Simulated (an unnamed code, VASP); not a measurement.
# C (Diamond) in two plane-wave programs, part 2 of 2

Wanted: the spread between two codes on one cell, functional and k mesh. The cell is taken from a series of runs on this material, whose earlier steps may have relaxed, scaled, displaced or heated it; both programs get it as it stands.

VASP 6.6.1 and the unnamed code.

So far: The starting structure; the unnamed code: zone-centre phonons, LDA.

**3. VASP: zone-centre phonons, LDA**

Level of this step: LDA; plane waves and PAW (C) (VASP).

The same cell, functional (in two slightly different forms) and mesh now go to VASP, with its own data sets.

Lines of VASP's logs that name or quote its potential files are left out.

INCAR reads:

```
SYSTEM = C
PREC = Accurate
ENCUT = 600
EDIFF = 1E-08
NELM = 120
ISMEAR = 0
SIGMA = 0.01
LREAL = .FALSE.
ALGO = Normal
GGA = PW92
NBANDS = 10
LORBIT = 11
LWAVE = .FALSE.
LCHARG = .FALSE.
ISIF = 2
IBRION = 8
LEPSILON = .TRUE.
LASPH = .TRUE.
GGA_COMPAT = .FALSE.
EFERMI = MIDGAP
KPAR = 2
```

POSCAR reads:

```
C
1.0
    0.0000000000      1.7657332855      1.7657332855
    1.7657332855      0.0000000000      1.7657332855
    1.7657332855      1.7657332855      0.0000000000
C
2
Direct
    0.5000000000      0.5000000000      0.5000000000
    0.7500000000      0.7500000000      0.7500000000
```

KPOINTS reads:

```
Automatic mesh
0
Gamma
12 12 12
0 0 0
```

The projector-augmented-wave data sets are C (LDA family, release 64).

The run is started by

```
$ mpirun -np 2 vasp_std
```

Numbers of over 12 decimals in the logs are rounded to 6 here.

Log:

```text
[banner, memory and clock lines left out]
running    2 mpi-ranks, on    1 nodes
 distrk:  each k-point on    1 cores,    2 groups
 distr:  one band on    1 cores,    1 groups

 POSCAR found type information on POSCAR C
 POSCAR found :  1 types and       2 ions
|                                                                             |
|               ----> ADVICE to this user running VASP <----                  |
|                                                                             |
|     You enforced a specific xc type in the INCAR file but a different       |
|     [... a line on the potential file left out ...]
|     I HOPE YOU KNOW WHAT YOU ARE DOING!                                     |
|                                                                             |

 LDA part: xc-table for (Slater(with rela. corr.)+PW92), standard interpolation
 POSCAR, INCAR and KPOINTS ok, starting setup
 FFT: planning ... GRIDC
 FFT: planning ... GRID_SOFT
 FFT: planning ... GRID
 WAVECAR not read
 entering main loop
       N       E                     dE             d eps       ncg     rms          rms(c)
DAV:   1    -0.893578853452E+00   -0.89358E+00   -0.52008E+03  1514   0.858E+02
DAV:   2    -0.208239783442E+02   -0.19930E+02   -0.19389E+02  1944   0.136E+02
DAV:   3    -0.211472758726E+02   -0.32330E+00   -0.32263E+00  1696   0.143E+01
DAV:   4    -0.211479169978E+02   -0.64113E-03   -0.64108E-03  1574   0.754E-01
DAV:   5    -0.211479179468E+02   -0.94900E-06   -0.94903E-06  1648   0.280E-02    0.589E+00
DAV:   6    -0.205031782872E+02    0.64474E+00   -0.36984E-01  1490   0.451E+00    0.341E+00
DAV:   7    -0.202788476481E+02    0.22433E+00   -0.43412E-01  1558   0.489E+00    0.751E-01
DAV:   8    -0.202786714998E+02    0.17615E-03   -0.91255E-03  1540   0.865E-01    0.264E-02
DAV:   9    -0.202786595438E+02    0.11956E-04   -0.33695E-05  1594   0.496E-02    0.194E-02
DAV:  10    -0.202786609171E+02   -0.13732E-05   -0.17765E-06  1600   0.121E-02    0.461E-03
DAV:  11    -0.202786608505E+02    0.66562E-07   -0.59563E-08  1624   0.203E-03    0.755E-04
DAV:  12    -0.202786608395E+02    0.11022E-07   -0.14009E-09   870   0.375E-04    0.147E-04
DAV:  13    -0.202786608373E+02    0.22141E-08   -0.86860E-11   754   0.990E-05
   1 F= -.20278661E+02 E0= -.20278661E+02  d E =0.000000E+00
 Linear response reoptimize wavefunctions to high precision
DAV:   1    -0.202786608368E+02    0.47521E-09   -0.34008E-12   834   0.199E-05
DAV:   2    -0.202786608368E+02    0.86402E-11   -0.11197E-12   746   0.499E-06
 Linear response G [H, r] |phi>, progress :
  Direction:   1
       N       E                     dE             d eps       ncg     rms
RMM:   1    -0.322408364242E+02   -0.32241E+02   -0.22314E+00  3334   0.434E+01
RMM:   2    -0.323784363694E+02   -0.13760E+00   -0.97019E-01  2279   0.863E+00
RMM:   3    -0.323899728070E+02   -0.11536E-01   -0.30556E-03  2399   0.525E-01
RMM:   4    -0.323900911527E+02   -0.11835E-03   -0.17827E-05  2519   0.415E-02
RMM:   5    -0.323900929225E+02   -0.17697E-05   -0.14196E-07  2503   0.396E-03
RMM:   6    -0.323900929807E+02   -0.58212E-07   -0.27481E-07  2342   0.573E-04
RMM:   7    -0.323900928973E+02    0.83405E-07    0.63523E-08  1878   0.255E-04
RMM:   8    -0.323900928982E+02   -0.89477E-09    0.14570E-07  1803   0.231E-04
RMM:   9    -0.323900928981E+02    0.69249E-10    0.32605E-08  1671   0.229E-04
 Linear response G [H, r] |phi>, progress :
  Direction:   2
       N       E                     dE             d eps       ncg     rms
RMM:   1    -0.355646019023E+02   -0.35565E+02   -0.53529E+01  3345   0.416E+01
RMM:   2    -0.329096410656E+02    0.26550E+01   -0.67119E-01  2282   0.744E+00
RMM:   3    -0.329151248088E+02   -0.54837E-02   -0.24817E-03  2390   0.442E-01
RMM:   4    -0.329151768910E+02   -0.52082E-04   -0.14635E-05  2554   0.368E-02
RMM:   5    -0.329151779168E+02   -0.10258E-05   -0.30290E-07  2518   0.331E-03
RMM:   6    -0.329151779165E+02    0.29934E-09   -0.38590E-08  2345   0.509E-04
 Linear response G [H, r] |phi>, progress :
  Direction:   3
       N       E                     dE             d eps       ncg     rms
RMM:   1    -0.207746597650E+02   -0.20775E+02    0.60982E+01  3192   0.404E+01
RMM:   2    -0.224157625690E+02   -0.16411E+01   -0.91290E-01  2258   0.789E+00
RMM:   3    -0.224208704839E+02   -0.51079E-02   -0.58872E-03  2419   0.498E-01
RMM:   4    -0.224208411581E+02    0.29326E-04   -0.71110E-05  2474   0.410E-02
RMM:   5    -0.224208398715E+02    0.12866E-05   -0.16699E-06  2426   0.398E-03
RMM:   6    -0.224208397800E+02    0.91523E-07   -0.63859E-08  2215   0.509E-04
RMM:   7    -0.224208397926E+02   -0.12558E-07   -0.15011E-08  1729   0.173E-04
RMM:   8    -0.224208398185E+02   -0.25981E-07    0.41135E-07  1600   0.144E-04
RMM:   9    -0.224208398180E+02    0.51838E-09   -0.22517E-08  1471   0.142E-04
 Linear response to external field (no local field effect), progress :
  Direction:   1
       N       E                     dE             d eps       ncg     rms          rms(c)
RMM:   1    -0.176852318324E+00   -0.17685E+00   -0.64364E-01  3163   0.225E+00
RMM:   2    -0.180966244293E+00   -0.41139E-02   -0.10611E-03  2303   0.273E-01
RMM:   3    -0.180970730709E+00   -0.44864E-05   -0.32369E-06  2317   0.116E-02
RMM:   4    -0.180970749938E+00   -0.19228E-07   -0.13619E-08  2280   0.792E-04
RMM:   5    -0.180970750016E+00   -0.78322E-10    0.67693E-11  1724   0.538E-05
 change of polarisation eV/A/(eV/A) component  1 :     0.362     0.161     0.047
 dielectric tensor                  component  1 :     6.948     2.648     0.769
 Linear response to external field (no local field effect), progress :
  Direction:   2
       N       E                     dE             d eps       ncg     rms          rms(c)
RMM:   1    -0.173880216149E+00   -0.17388E+00   -0.61730E-01  3170   0.227E+00
RMM:   2    -0.177895308264E+00   -0.40151E-02   -0.10326E-03  2307   0.276E-01
RMM:   3    -0.177899620625E+00   -0.43124E-05   -0.33258E-06  2331   0.116E-02
RMM:   4    -0.177899641530E+00   -0.20905E-07   -0.14634E-08  2289   0.840E-04
RMM:   5    -0.177899641616E+00   -0.85992E-10   -0.35998E-10  1728   0.553E-05
 change of polarisation eV/A/(eV/A) component  2 :     0.161     0.356    -0.061
 dielectric tensor                  component  2 :     2.648     6.847    -0.997
 Linear response to external field (no local field effect), progress :
  Direction:   3
       N       E                     dE             d eps       ncg     rms          rms(c)
RMM:   1    -0.891841116173E-01   -0.89184E-01   -0.31623E-01  3114   0.168E+00
RMM:   2    -0.914688781055E-01   -0.22848E-02   -0.52458E-04  2275   0.191E-01
RMM:   3    -0.914710119822E-01   -0.21339E-05   -0.15584E-06  2315   0.848E-03
RMM:   4    -0.914710205945E-01   -0.86123E-08   -0.62062E-09  2269   0.607E-04
 change of polarisation eV/A/(eV/A) component  3 :     0.047    -0.061     0.183
 dielectric tensor                  component  3 :     0.769    -0.997     4.007
 Linear response to external field, progress :
  Direction:   1
       N       E                     dE             d eps       ncg     rms          rms(c)
RMM:   1    -0.146655795993E+00   -0.14666E+00   -0.52589E-01  7144   0.207E+00
RMM:   2    -0.150110168611E+00   -0.34544E-02   -0.87165E-04  5169   0.247E-01    0.690E-01
RMM:   3    -0.147881695946E+00    0.22285E-02   -0.73603E-04  5140   0.209E-01    0.402E-01
RMM:   4    -0.152723321607E+00   -0.48416E-02   -0.10776E-03  5164   0.256E-01    0.326E-02
RMM:   5    -0.153121338417E+00   -0.39802E-03   -0.11504E-05  5284   0.267E-02    0.279E-03
RMM:   6    -0.153134693628E+00   -0.13355E-04   -0.35457E-08  5471   0.167E-03    0.151E-03
RMM:   7    -0.153138069896E+00   -0.33763E-05   -0.52649E-09  5457   0.709E-04    0.102E-04
RMM:   8    -0.153138636017E+00   -0.56612E-06    0.38755E-11  4366   0.648E-05    0.255E-05
RMM:   9    -0.153138519424E+00    0.11659E-06    0.15301E-10  2382   0.240E-05    0.213E-06
 change of polarisation eV/A/(eV/A) component  1 :     0.290     0.094     0.032
 dielectric tensor                  component  1 :     5.759     1.539     0.522
 Linear response to external field, progress :
  Direction:   2
       N       E                     dE             d eps       ncg     rms          rms(c)
RMM:   1    -0.146630507740E+00   -0.14663E+00   -0.52564E-01  7156   0.207E+00
RMM:   2    -0.150110126431E+00   -0.34796E-02   -0.87353E-04  5168   0.247E-01    0.690E-01
RMM:   3    -0.147882727853E+00    0.22274E-02   -0.73550E-04  5141   0.209E-01    0.402E-01
RMM:   4    -0.152723539816E+00   -0.48408E-02   -0.10772E-03  5160   0.256E-01    0.326E-02
RMM:   5    -0.153121109898E+00   -0.39757E-03   -0.11498E-05  5284   0.267E-02    0.279E-03
RMM:   6    -0.153134686637E+00   -0.13577E-04   -0.35528E-08  5465   0.167E-03    0.151E-03
RMM:   7    -0.153138041939E+00   -0.33553E-05   -0.57343E-09  5454   0.708E-04    0.102E-04
RMM:   8    -0.153138615433E+00   -0.57349E-06   -0.33380E-10  4379   0.644E-05    0.254E-05
RMM:   9    -0.153138496461E+00    0.11897E-06   -0.24886E-10  2354   0.240E-05    0.213E-06
 change of polarisation eV/A/(eV/A) component  2 :     0.077     0.290    -0.002
 dielectric tensor                  component  2 :     1.264     5.759    -0.028
 Linear response to external field, progress :
  Direction:   3
       N       E                     dE             d eps       ncg     rms          rms(c)
RMM:   1    -0.146630333299E+00   -0.14663E+00   -0.52564E-01  7155   0.207E+00
RMM:   2    -0.150110129594E+00   -0.34798E-02   -0.87317E-04  5168   0.247E-01    0.690E-01
RMM:   3    -0.147882786519E+00    0.22273E-02   -0.73635E-04  5142   0.209E-01    0.402E-01
RMM:   4    -0.152723489814E+00   -0.48407E-02   -0.10779E-03  5162   0.256E-01    0.326E-02
RMM:   5    -0.153121148971E+00   -0.39766E-03   -0.11505E-05  5285   0.267E-02    0.279E-03
RMM:   6    -0.153134684245E+00   -0.13535E-04   -0.35590E-08  5469   0.167E-03    0.151E-03
RMM:   7    -0.153138043730E+00   -0.33595E-05   -0.57318E-09  5448   0.708E-04    0.102E-04
RMM:   8    -0.153138617520E+00   -0.57379E-06   -0.33433E-10  4374   0.646E-05    0.255E-05
RMM:   9    -0.153138498346E+00    0.11917E-06   -0.25030E-10  2375   0.240E-05    0.213E-06
 change of polarisation eV/A/(eV/A) component  3 :     0.012     0.060     0.290
 dielectric tensor                  component  3 :     0.204     0.979     5.759
 Linear response DOF=           1
 Linear response progress:
  Degree of freedom:   1/  1
       N       E                     dE             d eps       ncg     rms          rms(c)
RMM:   1    -0.120276147180E+00   -0.12028E+00   -0.21915E-02 13343   0.208E+00
RMM:   2    -0.110831388812E+00    0.94448E-02   -0.39626E-03  8539   0.397E-01    0.190E-01
RMM:   3    -0.110848400633E+00   -0.17012E-04   -0.37937E-04  8417   0.113E-01    0.104E-01
RMM:   4    -0.111650203350E+00   -0.80180E-03   -0.36652E-04  8345   0.117E-01    0.133E-02
RMM:   5    -0.111597777297E+00    0.52426E-04   -0.26485E-05  9065   0.137E-02    0.101E-03
RMM:   6    -0.111595421114E+00    0.23562E-05   -0.23505E-06  9099   0.815E-04    0.437E-04
RMM:   7    -0.111592707482E+00    0.27136E-05   -0.53126E-07  9299   0.350E-04    0.655E-05
RMM:   8    -0.111592636468E+00    0.71014E-07    0.11616E-08  9357   0.576E-05    0.103E-05
RMM:   9    -0.111592507058E+00    0.12941E-06    0.31779E-08  9621   0.324E-05    0.141E-06
RMM:  10    -0.111592507363E+00   -0.30572E-09    0.14814E-08  7794   0.207E-05    0.171E-07
 first order change of Fermi-energy  -0.52357E+01
 force on displaced ion       1 direction 1 : -38.866  -0.000  -0.000
 Born effective charge ion    1 direction 1 :   0.000   0.000   0.000
 Born effective charges drift removed
 Linear response finished
```

From OUTCAR (step 3):

```text
ion  position               nearest neighbor table
   1  0.500  0.500  0.500-   2 1.53   2 1.53   2 1.53   2 1.53
   2  0.750  0.750  0.750-   1 1.53   1 1.53   1 1.53   1 1.53

  LATTYP: Found a face centered cubic cell.
 ALAT       =     3.5314665710

 Subroutine GETGRP returns: Found 48 space group operations
 (whereof 24 operations were pure point group operations)

The static configuration has the point symmetry T_d .
 The point group associated with its full space group is O_h .

 Found     72 irreducible k-points:

   k-points           NKPTS =     72   k-points in BZ     NKDIM =     72   number of bands    NBANDS=     10

   dimension x,y,z NGX =    20 NGY =   20 NGZ =   20
   dimension x,y,z NGXF=    40 NGYF=   40 NGZF=   40

   ENCUT  =  600.0 eV  44.10 Ry    6.64 a.u.   4.99  4.99  4.99*2*pi/ulx,y,z

   NELECT =       8.0000    total number of electrons

 k-points in reciprocal lattice and weights: Automatic mesh
   0.00000000  0.00000000  0.00000000       0.001
   0.08333333  0.00000000  0.00000000       0.005
   0.16666667  0.00000000  0.00000000       0.005
   0.25000000  0.00000000  0.00000000       0.005
   0.33333333  0.00000000  0.00000000       0.005
   0.41666667  0.00000000  0.00000000       0.005
   0.50000000  0.00000000  0.00000000       0.002
   0.08333333  0.08333333  0.00000000       0.003
   0.16666667  0.08333333  0.00000000       0.014
[...]
-0.33333333  0.50000000  0.16666667       0.007
  -0.25000000  0.50000000  0.25000000       0.003

 average (electrostatic) potential at core
       1 -49.0820       2 -49.0820

  Total        0.0114008      0.0114008      0.0114008     -0.0000000      0.0000000     -0.0000000
  in kB        1.6589805      1.6589805      1.6589805     -0.0000000      0.0000000     -0.0000000
  external PRESSURE =       1.6589805 kB  Pullay stress =       0.0000000 kB

  energy-cutoff  :      600.00
  volume of cell :       11.01
      direct lattice vectors                 reciprocal lattice vectors
     0.000000000  1.765733286  1.765733286    -0.283168474  0.283168474  0.283168474
     1.765733286  0.000000000  1.765733286     0.283168474 -0.283168474  0.283168474
     1.765733286  1.765733286  0.000000000     0.283168474  0.283168474 -0.283168474

 POSITION                                       TOTAL-FORCE (eV/Angst)
 -----------------------------------------------------------------------------------
      1.76573      1.76573      1.76573         0.000000     -0.000000     -0.000000
      2.64860      2.64860      2.64860        -0.000000      0.000000      0.000000
 -----------------------------------------------------------------------------------
    total drift:                                0.000000     -0.000000      0.000000

 MACROSCOPIC STATIC DIELECTRIC TENSOR (including local field effects in DFT)
 ------------------------------------------------------
           5.758990    -0.000000     0.000000
           0.000000     5.758990    -0.000000
           0.000000    -0.000000     5.758990
 ------------------------------------------------------

 PIEZOELECTRIC TENSOR (including local field effects)  for field in x, y, z        (C/m^2)
          XX          YY          ZZ          XY          YZ          ZX
  --------------------------------------------------------------------------------
  x    -0.00000     0.00000     0.00000     0.00000    -0.00000     0.00000
  y     0.00000     0.00000     0.00000     0.00000     0.00000    -0.00000
  z     0.00000     0.00000     0.00000    -0.00000     0.00000     0.00000

 BORN EFFECTIVE CHARGES (including local field effects) (in |e|, cummulative output)
 ---------------------------------------------------------------------------------
 ion    1
    1    -0.00000     0.00000     0.00000
    2    -0.00000     0.00000    -0.00000
    3     0.00000    -0.00000    -0.00000
 ion    2
    1     0.00000     0.00000    -0.00000
    2     0.00000    -0.00000     0.00000
    3    -0.00000     0.00000     0.00000

 Eigenvectors and eigenvalues of the dynamical matrix
 ----------------------------------------------------

   1 f  =   39.770346 THz   249.884454 2PiTHz 1326.595950 cm-1   164.476861 meV
             X         Y         Z           dx          dy          dz
      1.765733  1.765733  1.765733     0.000000   -0.707107    0.000000
      2.648600  2.648600  2.648600     0.000000    0.707107    0.000000

   2 f  =   39.770346 THz   249.884454 2PiTHz 1326.595950 cm-1   164.476861 meV
             X         Y         Z           dx          dy          dz
      1.765733  1.765733  1.765733    -0.707107    0.000000    0.000000
      2.648600  2.648600  2.648600     0.707107    0.000000    0.000000

   3 f  =   39.770346 THz   249.884454 2PiTHz 1326.595950 cm-1   164.476861 meV
             X         Y         Z           dx          dy          dz
      1.765733  1.765733  1.765733     0.000000    0.000000   -0.707107
      2.648600  2.648600  2.648600     0.000000    0.000000    0.707107

   4 f  =    0.000000 THz     0.000000 2PiTHz    0.000000 cm-1     0.000000 meV
             X         Y         Z           dx          dy          dz
      1.765733  1.765733  1.765733     0.707107    0.000000    0.000000
      2.648600  2.648600  2.648600     0.707107    0.000000    0.000000

   5 f  =    0.000000 THz     0.000000 2PiTHz    0.000000 cm-1     0.000000 meV
             X         Y         Z           dx          dy          dz
      1.765733  1.765733  1.765733     0.000000    0.707107    0.000000
      2.648600  2.648600  2.648600     0.000000    0.707107    0.000000

   6 f  =    0.000000 THz     0.000000 2PiTHz    0.000000 cm-1     0.000000 meV
             X         Y         Z           dx          dy          dz
      1.765733  1.765733  1.765733     0.000000    0.000000    0.707107
      2.648600  2.648600  2.648600     0.000000    0.000000    0.707107

 MACROSCOPIC STATIC DIELECTRIC TENSOR IONIC CONTRIBUTION
 ------------------------------------------------------
           0.000000     0.000000    -0.000000
           0.000000     0.000000    -0.000000
          -0.000000    -0.000000     0.000000
 ------------------------------------------------------

 ELASTIC MODULI CONTR FROM IONIC RELAXATION (kBar)
 Direction    XX          YY          ZZ          XY          YZ          ZX
 --------------------------------------------------------------------------------
 XX          -0.0000      0.0000      0.0000      0.0000     -0.0000      0.0000
 YY           0.0000     -0.0000      0.0000      0.0000      0.0000      0.0000
 ZZ           0.0000      0.0000      0.0000      0.0000      0.0000      0.0000
 XY           0.0000      0.0000      0.0000    -64.7712      0.0000      0.0000
 YZ          -0.0000      0.0000      0.0000      0.0000    -64.7712      0.0000
 ZX           0.0000      0.0000      0.0000      0.0000      0.0000    -64.7712
 --------------------------------------------------------------------------------

 PIEZOELECTRIC TENSOR IONIC CONTR  for field in x, y, z        (C/m^2)
          XX          YY          ZZ          XY          YZ          ZX
  --------------------------------------------------------------------------------
  x    -0.00000     0.00000     0.00000     0.00000    -0.00000     0.00000
  y    -0.00000    -0.00000     0.00000    -0.00000    -0.00000     0.00000
  z     0.00000     0.00000     0.00000    -0.00000     0.00000    -0.00000
```

**4. Comparison**

Known differences besides the potentials themselves: fixed occupations in the unnamed code, narrow Gaussian smearing in VASP; VASP's response is taken on the typed mesh, the unnamed code refines its own for the field response alone; the cutoff is 420 eV in the unnamed code and 600 eV in VASP; VASP's log shows a relativistic correction to its local exchange, the unnamed code's none. Total energies have different zeros and are not compared.

Both answers:

| quantity | unnamed code | VASP | difference |
| --- | --- | --- | --- |
| ε∞ xx | 5.76 | 5.76 | +0.09 % |
| ε∞ yy | 5.76 | 5.76 | +0.09 % |
| ε∞ zz | 5.76 | 5.76 | +0.09 % |
| Born charge of C1 (mean of the diagonal) (e) | 0.00 | 0.00 | 0.00 |
| optical mode 1 to 3 (cm⁻¹) | 1322.6 | 1326.6 | -0.30 % |

Modes are paired by rising frequency, not by their patterns, so a pair may set unlike modes beside each other; they are those without the splitting of longitudinal modes.

**5. Results**

```json
{"r.m.s. difference of the optical zone-centre modes, each program's sorted by frequency (zone-centre phonons, LDA)": "4.0 cm⁻¹"}
```

In words: The r.m.s. difference of the optical zone-centre modes, each program's sorted by frequency is 4.0 cm⁻¹ (zone-centre phonons, LDA). Such differences can come from data sets, numerical settings and the points named under the comparisons, not from the functional's error against experiment.

[Lines on the potential files, build, host, timing and source positions are cut from VASP's logs without a mark.]

[Logs are printed without paths, hosts, clocks, repeated set-up lines and the standing remarks that a program may print on its own settings, such as how far it seeks lower states.]

[Hosts, paths, dates, database ids (printed as entryN), source tags and the programs' standing remarks are cut or masked in the printed files.]

[VASP runs that did not converge can be left out without a line of their own.]
